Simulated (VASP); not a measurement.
# Sr3Ca (P6_3/mmc) in VASP: further runs

Runs on Sr3Ca. Level: PBEsol+D3(BJ). Tasks: single point.

Everything below comes from runs of VASP 6.6.1. Logs are shortened: lines on timing, memory, paths and dates and some standing lists are left out, and cuts for length are marked.

### Step 1. The cell of the first run

Symmetry: P6_3/mmc, No. 194, hexagonal system. Conventional cell: a = 8.438 Å, b = 8.438 Å, c = 6.891 Å, α = 90.00°, β = 90.00°, γ = 120.00°. Sr (site symmetry mm2) has 8 Sr at 4.17 to 4.27 Å and 4 Ca at 4.20 to 4.22 Å within 5.5 Å. Within 5.5 Å of Ca (site symmetry -6m2) lie 12 Sr at 4.20 to 4.22 Å.

### Step 2. Single point, PBEsol+D3(BJ)

INCAR

```
PREC     = Accurate       # precision mode
ENCUT    = 520            # plane-wave cutoff, eV
EDIFF    = 1E-6           # SCF threshold, eV
ISMEAR   = 1              # smearing method
SIGMA    = 0.1            # smearing width, eV
LREAL    = F              # projectors in reciprocal space
LASPH    = T              # aspherical terms in the spheres
NELM     = 60             # most SCF steps
ALGO     = Normal         # electronic algorithm
ISIF     = 2              # what is computed and relaxed
LWAVE    = F              # write WAVECAR
LCHARG   = T              # write CHGCAR
GGA      = PS             # functional
IVDW     = 12             # dispersion correction
LELF     = T              # ELF
LVHAR    = T            
NBANDS   = 50             # bands
```

KPOINTS

```
regular mesh
0
Gamma
  4 4 4
```

POSCAR

```
Sr3Ca
1.0
    8.4381500000      0.0000000000      0.0000000000
   -4.2190700000      7.3076500000      0.0000000000
    0.0000000000      0.0000000000      6.8907800000
Sr Ca
6 2
Direct
    0.3370900000      0.1685400000      0.7500000000
    0.8314600000      0.1685400000      0.7500000000
    0.8314600000      0.6629100000      0.7500000000
    0.6629100000      0.8314600000      0.2500000000
    0.1685400000      0.8314600000      0.2500000000
    0.1685400000      0.3370900000      0.2500000000
    0.6666666667      0.3333333333      0.2500000000
    0.3333333333      0.6666666667      0.7500000000
```

Potentials or basis: VASP PAW PBE potentials, release 64 (Sr_sv, Ca_sv).

Command:

```sh
$ cat potpaw_PBE.64/Sr_sv/POTCAR potpaw_PBE.64/Ca_sv/POTCAR > POTCAR
$ mpirun -np 1 vasp_std > vasp.out
```

OUTCAR:

```text
PREC = Accurate
   ENCUT = 520
   EDIFF = 1E-6
   ISMEAR = 1
   LREAL = F
   LASPH = T
   NELM = 60
   ISIF = 2
   GGA = PS
   IVDW = 12
 IVDW          = 12

 ion  position               nearest neighbor table
   1  0.337  0.169  0.750-   2 4.17   3 4.17   5 4.24   5 4.24   6 4.24   6 4.24   2 4.27   3 4.27

   2  0.831  0.169  0.750-   3 4.17   1 4.17   4 4.24   4 4.24   6 4.24   6 4.24   3 4.27   1 4.27

   3  0.831  0.663  0.750-   2 4.17   1 4.17   5 4.24   5 4.24   4 4.24   4 4.24   2 4.27   1 4.27

   4  0.663  0.831  0.250-   5 4.17   6 4.17   2 4.24   2 4.24   3 4.24   3 4.24   5 4.27   6 4.27

   5  0.169  0.831  0.250-   6 4.17   4 4.17   1 4.24   1 4.24   3 4.24   3 4.24   6 4.27   4 4.27

   6  0.169  0.337  0.250-   5 4.17   4 4.17   2 4.24   2 4.24   1 4.24   1 4.24   5 4.27   4 4.27

   7  0.667  0.333  0.250-
   8  0.333  0.667  0.750-

  LATTYP: Found a hexagonal cell.
 ALAT       =     8.4381500000
 C/A-ratio  =     0.8166221269

  Lattice vectors:

 A1 = (   8.4381500000,   0.0000000000,   0.0000000000)
 A2 = (  -4.2190700000,   7.3076500000,   0.0000000000)
 A3 = (   0.0000000000,   0.0000000000,   6.8907800000)

Analysis of symmetry for initial positions (statically):
=====================================================================
 Subroutine PRICEL returns:
 Original cell was already a primitive cell.

 Routine SETGRP: Setting up the symmetry group for a
 hexagonal supercell.

 Subroutine GETGRP returns: Found  8 space group operations
 (whereof  4 operations were pure point group operations)
 out of a pool of 24 trial point group operations.

The static configuration has the point symmetry C_2h.
 The point group associated with its full space group is D_2h.

Analysis of symmetry for dynamics (positions and initial velocities):
=====================================================================
 Subroutine PRICEL returns:
 Original cell was already a primitive cell.

 Routine SETGRP: Setting up the symmetry group for a
 hexagonal supercell.

 Subroutine GETGRP returns: Found  8 space group operations
 (whereof  4 operations were pure point group operations)
 out of a pool of 24 trial point group operations.

The dynamic configuration has the point symmetry C_2h.
 The point group associated with its full space group is D_2h.

 Subroutine INISYM returns: Found  8 space group operations
 (whereof  4 operations are pure point group operations),
[... 108 lines left out ...]
   IBRION =     -1    ionic relax: 0-MD 1-quasi-New 2-CG
   NFREE  =      0    steps in history (QN), initial steepest desc. (CG)
   ISIF   =      2    stress and relaxation
   ISYM   =      2    0-nonsym 1-usesym 2-fastsym
   POTIM  = 0.5000    time-step for ionic-motion
   TEBEG  =    0.0;   TEEND  =   0.0 temperature during run
   PSTRESS=    0.0 pullay stress
   NELECT =      80.0000    total number of electrons
   NUPDOWN=      -1.0000    fix difference up-down
   EMIN   =  10.00;   EMAX   =-10.00  energy-range for DOS
   EFERMI =   0.00;   METHOD = LEGACY
   ISMEAR =     1;   SIGMA  =   0.10  broadening in eV -4-tet -1-fermi 0-gaus
   EFERMI_NEDOS =   21; number of points for ismear=-14 and -15
   IALGO  =     38    algorithm
   IMIX   =      4    mixing-type and parameters
     AMIX     =   0.40;   BMIX     =  1.00
     AMIX_MAG =   1.60;   BMIX_MAG =  1.00
  volume/ion in A,a.u.               =      53.11       358.43
  Fermi-wavevector in a.u.,A,eV,Ry     =   0.938297  1.773124 11.978589  0.880401
  Thomas-Fermi vector in A             =   2.065495
   LORBIT       =      0    0 simple, 1 ext, 2 COOP (PROOUT), +10 PAW based schemes
   GGA     = PS    functional components
   LHFCALC =     F    Hartree Fock is set to
   AEXX    =    0.0000 exact exchange contribution
   IVDW    =    12    specifies the selected vdW correction
   LEPSILON=     F    determine dielectric tensor
   LRPA    =     F    only Hartree local field effects (RPA)
 non-spin polarized calculation
 Methfessel and Paxton  Order N= 1 SIGMA  =   0.10
  energy-cutoff  :      520.00
  volume of cell :      424.91
 maximum number of plane-waves:     11468
 NGX is ok and might be reduce to    64
   NGX = 31   NGY = 31   NGZ = 25

 number of electron      80.0000000 magnetization

 Free energy of the ion-electron system (eV)
  ---------------------------------------------------
  ext. energy  EPLUGINS =         0.00000000
  ---------------------------------------------------
  free energy    TOTEN  =       -15.12216289 eV

  energy without entropy =      -15.12973848  energy(sigma->0) =      -15.12468809

 E-fermi :   1.5279     XC(G=0):  -7.4359

 val. band max:        1.5234495581   @ k =  -0.2500   0.5000   0.0000
 cond. band min:       1.5311805229   @ k =   0.5000   0.5000   0.0000
 fundamental gap:      0.0077309648
 Fermi energy:         1.5279413168

 k-point     1 :       0.0000    0.0000    0.0000
  band No.  band energies     occupation
      1     -40.7769      2.00000
      2     -40.7768      2.00000
      3     -35.0153      2.00000
      4     -35.0048      2.00000
      5     -35.0043      2.00000
      6     -35.0043      2.00000
[... 1102 lines left out ...]
     49       2.6442     -0.00000
     50       2.6445     -0.00000

------------------------ aborting loop because EDIFF is reached ----------------------------------------

 Edisp (eV)   -1.78353

 E8    (eV) :    -1.3442

  FORCE on cell =-STRESS in cart. coord.  units (eV):
  Direction    XX          YY          ZZ          XY          YZ          ZX
  --------------------------------------------------------------------------------------
  -------------------------------------------------------------------------------------
  Total      -4.42250    -4.42225    -3.66638     0.00021    -0.00000    -0.00000
  in kB     -16.67574   -16.67478   -13.82465     0.00080    -0.00000    -0.00000
  external pressure =      -15.73 kB  Pullay stress =        0.00 kB

 VOLUME and BASIS-vectors are now :
 -----------------------------------------------------------------------------
  energy-cutoff  :      520.00
  volume of cell :      424.91
      direct lattice vectors                 reciprocal lattice vectors
     8.438150000  0.000000000  0.000000000     0.118509389  0.068421368  0.000000000
    -4.219070000  7.307650000  0.000000000     0.000000000  0.136842898  0.000000000
     0.000000000  0.000000000  6.890780000     0.000000000  0.000000000  0.145121452

 POSITION                                       TOTAL-FORCE (eV/Angst)
 -----------------------------------------------------------------------------------
      2.13333      1.23163      5.16809         0.018246      0.010582      0.000000
      6.30490      1.23163      5.16809        -0.018294      0.010562     -0.000000
      4.21912      4.84431      5.16809        -0.000041     -0.021093      0.000000
      2.08575      6.07602      1.72270        -0.018246     -0.010582      0.000000
     -2.08582      6.07602      1.72270         0.018294     -0.010562      0.000000
     -0.00004      2.46334      1.72270         0.000041      0.021093      0.000000
      4.21908      2.43588      1.72270        -0.000020      0.000011      0.000000
      0.00000      4.87177      5.16809         0.000020     -0.000011      0.000000
 -----------------------------------------------------------------------------------
    total drift:                               -0.000000      0.000000     -0.000000

  FREE ENERGIE OF THE ION-ELECTRON SYSTEM (eV)
  ---------------------------------------------------
  free  energy   TOTEN  =       -16.9056904115 eV

  energy  without entropy=      -16.9132660048  energy(sigma->0) =      -16.90821561
```

stdout:

```text
POSCAR found type information on POSCAR SrCa
 POSCAR found :  2 types and       8 ions
 scaLAPACK will be used
 -----------------------------------------------------------------------------
|                                                                             |
|                                                                             |
|     You enforced a specific xc type in the INCAR file but a different       |
|     I HOPE YOU KNOW WHAT YOU ARE DOING!                                     |
|                                                                             |
 -----------------------------------------------------------------------------

 LDA part: xc-table for (Slater+PW92), standard interpolation
 POSCAR, INCAR and KPOINTS ok, starting setup
 FFT: planning ... GRIDC
 FFT: planning ... GRID_SOFT
 FFT: planning ... GRID
 WAVECAR not read
 entering main loop
```

It took 12 min on 1 thread of Oxide Virtual Turin-like, shared host; peak memory 0.7 GiB.

Results:

| Item | Value |
| --- | --- |
| Free energy | -16.9057 eV |
| Pressure | -1.6 GPa |
| Largest force | 0.021 eV/Å |
| Band gap on the k mesh | zero (bands 40 and 41 overlap by 0.13 eV) |
| Dispersion energy per atom | -0.223 eV |

Forces in eV/Å, atoms in the order of the input:
```
Sr   0.018  0.011  0.000
Sr  -0.018  0.011  0.000
Sr   0.000 -0.021  0.000
Sr  -0.018 -0.011  0.000
Sr   0.018 -0.011  0.000
Sr   0.000  0.021  0.000
Ca   0.000  0.000  0.000
Ca   0.000  0.000  0.000
```

Levels at points of the mesh, in eV from the Fermi level:
```csv
k point,band 38,band 39,band 40,band 41,band 42,band 43
"(0.00, 0.00, 0.00)",-0.62,-0.60,-0.60,-0.13,0.06,0.16
"(0.50, 0.00, 0.00)",-0.33,-0.10,0.00,0.11,0.12,0.16
"(0.50, 0.50, 0.00)",-0.33,-0.10,0.00,0.11,0.12,0.16
"(0.00, 0.00, 0.50)",-0.73,-0.73,-0.73,0.14,0.14,0.14
"(0.50, 0.00, 0.50)",-0.85,-0.79,-0.79,0.41,0.41,0.58
"(0.50, 0.50, 0.50)",-0.85,-0.79,-0.79,0.41,0.41,0.58
```

Caveat: the PAW data sets were made with another functional, which shifts forces and pressure a little.

(Part 1 of 2 ends here.)
